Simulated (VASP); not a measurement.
# PmSe (Fm-3m) in VASP: settings compared, part 2 of 2

VASP 6.6.1.

### Step 4. Relaxation of cell and atoms, r2SCAN+D3(BJ), collinear spin, ferromagnetic start

Input file INCAR:

```
SYSTEM = PmSe
  ALGO = Normal
  EDIFF = 1E-6
  EDIFFG = -0.01
  ENCUT = 600
  IBRION = 2
  ISIF = 3
  ISMEAR = 0
  ISPIN = 2
  IVDW = 12
  LASPH = .TRUE.
  LCHARG = .FALSE.
  LMAXMIX = 6
  LMIXTAU = .TRUE.
  LORBIT = 11
  LREAL = .FALSE.
  LWAVE = .FALSE.
  MAGMOM = 4 0
  METAGGA = R2SCAN
  NELM = 100
  NSW = 40
  PREC = Accurate
  SIGMA = 0.05
  VDW_A1 = 0.49484001
  VDW_A2 = 5.73083694
  VDW_S6 = 1.0
  VDW_S8 = 0.78981345
```

Input file KPOINTS:

```
k-points
0
G
  8 8 8
  0 0 0
```

Input file POSCAR:

```
PmSe
1.0
    0.0000000000      2.9605394209      2.9605394209
    2.9605394209      0.0000000000      2.9605394209
    2.9605394209      2.9605394209      0.0000000000
Pm Se
1 1
Direct
    0.0000000000      0.0000000000      0.0000000000
    0.5000000000      0.5000000000      0.5000000000
```

Potentials or basis: VASP PAW PBE potentials, release 64 (Pm, Se).

Run with:

```
$ cat potpaw_PBE.64/Pm/POTCAR potpaw_PBE.64/Se/POTCAR > POTCAR
$ mpirun -np 1 vasp_std > vasp.out
```

OUTCAR:

```text
SYSTEM = PmSe
   EDIFF = 1E-6
   EDIFFG = -0.01
   ENCUT = 600
   IBRION = 2
   ISIF = 3
   ISMEAR = 0
   ISPIN = 2
   IVDW = 12
   LASPH = .TRUE.
   LORBIT = 11
   LREAL = .FALSE.
   METAGGA = R2SCAN
   NELM = 100
   NSW = 40
   PREC = Accurate
 IVDW          = 12

 ion  position               nearest neighbor table
   1  0.000  0.000  0.000-   2 2.96   2 2.96   2 2.96   2 2.96   2 2.96   2 2.96
   2  0.500  0.500  0.500-   1 2.96   1 2.96   1 2.96   1 2.96   1 2.96   1 2.96

  LATTYP: Found a face centered cubic cell.
 ALAT       =     5.9210788418

  Lattice vectors:

 A1 = (   0.0000000000,   2.9605394209,   2.9605394209)
 A2 = (   2.9605394209,   0.0000000000,   2.9605394209)
 A3 = (   2.9605394209,   2.9605394209,   0.0000000000)

Analysis of symmetry for initial positions (statically):
=====================================================================
 Subroutine PRICEL returns:
 Original cell was already a primitive cell.

 Routine SETGRP: Setting up the symmetry group for a
 face centered cubic supercell.

 Subroutine GETGRP returns: Found 48 space group operations
 (whereof 48 operations were pure point group operations)
 out of a pool of 48 trial point group operations.

The static configuration has the point symmetry O_h .

Analysis of symmetry for dynamics (positions and initial velocities):
=====================================================================
 Subroutine PRICEL returns:
 Original cell was already a primitive cell.

 Routine SETGRP: Setting up the symmetry group for a
 face centered cubic supercell.

 Subroutine GETGRP returns: Found 48 space group operations
 (whereof 48 operations were pure point group operations)
 out of a pool of 48 trial point group operations.

The dynamic configuration has the point symmetry O_h .

Analysis of structural, dynamic, and magnetic symmetry:
=====================================================================
 Subroutine PRICEL returns:
 Original cell was already a primitive cell.

 Routine SETGRP: Setting up the symmetry group for a
 face centered cubic supercell.

[... 130 lines left out ...]
   LHFCALC =     F    Hartree Fock is set to
   AEXX    =    0.0000 exact exchange contribution
   IVDW    =    12    specifies the selected vdW correction
   LEPSILON=     F    determine dielectric tensor
   LRPA    =     F    only Hartree local field effects (RPA)
 conjugate gradient relaxation of ions
 spin polarized calculation
 Gauss-broadening in eV      SIGMA  =   0.05
  energy-cutoff  :      600.00
  volume of cell :       51.90
 maximum number of plane-waves:      1759
 NGX is ok and might be reduce to    36
   NGX = 17   NGY = 17   NGZ = 17

--------------------------------------- Ionic step        1  -------------------------------------------

 number of electron      21.0000002 magnetization       4.7831857

 Free energy of the ion-electron system (eV)
  ---------------------------------------------------
  ext. energy  EPLUGINS =         0.00000000
  ---------------------------------------------------
  free energy    TOTEN  =       -53.40763205 eV

  energy without entropy =      -53.39186127  energy(sigma->0) =      -53.39974666

------------------------ aborting loop because EDIFF is reached ----------------------------------------

 Edisp (eV)   -0.38892

 E8    (eV) :    -0.1540
[... 71 lines left out ...]
--------------------------------------- Ionic step        3  -------------------------------------------

 number of electron      20.9999999 magnetization       4.8501487

 Free energy of the ion-electron system (eV)
  ---------------------------------------------------
  ext. energy  EPLUGINS =         0.00000000
  ---------------------------------------------------
  free energy    TOTEN  =       -53.44197019 eV

  energy without entropy =      -53.42611801  energy(sigma->0) =      -53.43404410

 E-fermi :   6.5154     XC(G=0): -10.3781

 val. band max:        6.5141684544   @ k =  -0.3750   0.1250   0.0000
 cond. band min:       6.5158066204   @ k =   0.3750   0.2500   0.1250
 fundamental gap:      0.0016381661
 Fermi energy:         6.5153926624

 spin component 1

 k-point     1 :       0.0000    0.0000    0.0000
  band No.  band energies     occupation
      1     -33.9832      1.00000
      2     -13.8106      1.00000
      3     -13.8095      1.00000
      4     -13.8095      1.00000
      5      -8.3087      1.00000
      6       3.4271      1.00000
[... 435 lines left out ...]
      5      -7.4760      1.00000
      6       1.0346      1.00000
[... 8 lines left out ...]
     15       7.5064      0.00000
     16       8.4658      0.00000

 [... further k-points ...]

 spin component 2

 k-point     1 :       0.0000    0.0000    0.0000
  band No.  band energies     occupation
      1     -31.5508      1.00000
      2     -12.1004      1.00000
      3     -12.1004      1.00000
      4     -12.1003      1.00000
      5      -8.2937      1.00000
      6       3.5813      1.00000
[... 480 lines left out ...]
  FREE ENERGIE OF THE ION-ELECTRON SYSTEM (eV)
  ---------------------------------------------------
  free  energy   TOTEN  =       -53.8142339839 eV

  energy  without entropy=      -53.7983818051  energy(sigma->0) =      -53.80630789

 reached required accuracy - stopping structural energy minimisation

 total charge

# of ion       s       p       d       f       tot
--------------------------------------------------
    1        2.011   5.566   0.379   4.466  12.423
    2        1.430   2.532   0.025   0.000   3.986
--------------------------------------------------
tot          3.441   8.097   0.404   4.466  16.409

 magnetization (x)

# of ion       s       p       d       f       tot
--------------------------------------------------
    1       -0.032   0.003   0.101   4.426   4.497
    2       -0.007  -0.067   0.013   0.000  -0.061
--------------------------------------------------
tot         -0.039  -0.065   0.114   4.426   4.436
```

Run time: 7.8 min. Hardware: 1 thread of Intel Xeon Platinum 8559C (Emerald Rapids), shared host; peak memory 0.32 GiB.

What came out:

```yaml
Free_energy: -53.8142 eV
Relaxed_volume: 27.07 Å³/atom
Relaxed_cell: a = 4.247 Å, b = 4.247 Å, c = 4.247 Å, α = 60.00°, β = 60.00°, γ = 60.00°
Space_group_after_relaxing_to_0.05_Å: Fm-3m (No. 225)
Energy_gained_by_relaxing: 8.8 meV/atom
Ionic_steps: 3
Pressure_after_relaxing: 0.0 GPa
Band_gap_on_the_k_mesh: none (metal or under the smearing width)
Net_moment: 4.85 μB per cell
Site_moments: Pm +4.50; Se -0.06 μB
Valence_electrons_inside_the_program's_atomic_spheres: Pm 12.42; Se 3.99
Dispersion_energy_per_atom: -0.186 eV
```

Step by step:
```tsv
step	energy change (eV)	largest force (eV/Å)	pressure (GPa)	volume (Å³)
1	0.0000	0.0000	2.65	51.90
2	-0.0145	0.0000	-0.97	55.19
3	-0.0177	0.0000	0.04	54.15
```

Final structure:
```
CELL_PARAMETERS angstrom
0.00000 3.00275 3.00275
3.00275 0.00000 3.00275
3.00275 3.00275 0.00000
ATOMIC_POSITIONS crystal
Pm 0.00000 0.00000 0.00000
Se 0.50000 0.50000 0.50000
```

Caveat: the magnetic or orbital state may not be the lowest; the PAW data sets were made with another functional, which shifts forces and pressure a little; spin-orbit coupling is left out, which moves the levels of the heavy elements; without U or exact exchange the f levels are misplaced, which can close gaps and shift moments and volumes; pairwise dispersion overbinds metals, which lowers pressure and volume. The state reached can hang on the start; a lower one may exist.

### Step 5. The runs side by side

```tsv
level	gap on the mesh (eV)	pressure (GPa)	moment (μB)	relaxed volume (Å³/atom)
r2SCAN	none	0.0	4.87	27.65
LAK	none	0.0	4.89	29.13
r2SCAN+D3(BJ)	none	0.0	4.85	27.07
```

Alike in all rows: task relaxation of cell and atoms; potentials or basis VASP PAW PBE potentials, release 64 (Pm, Se); spin collinear, ferromagnetic start; cell relaxed; k mesh 8 × 8 × 8; cutoff (eV) 600; smearing gaussian 0.05 eV.

Caveats: the magnetic or orbital state may not be the lowest; the PAW data sets were made with another functional, which shifts forces and pressure a little; spin-orbit coupling is left out, which moves the levels of the heavy elements; without U or exact exchange the f levels are misplaced, which can close gaps and shift moments and volumes; pairwise dispersion overbinds metals, which lowers pressure and volume (some runs).

Total energies depend on the potentials used, so only differences within one code and one set of settings carry meaning.
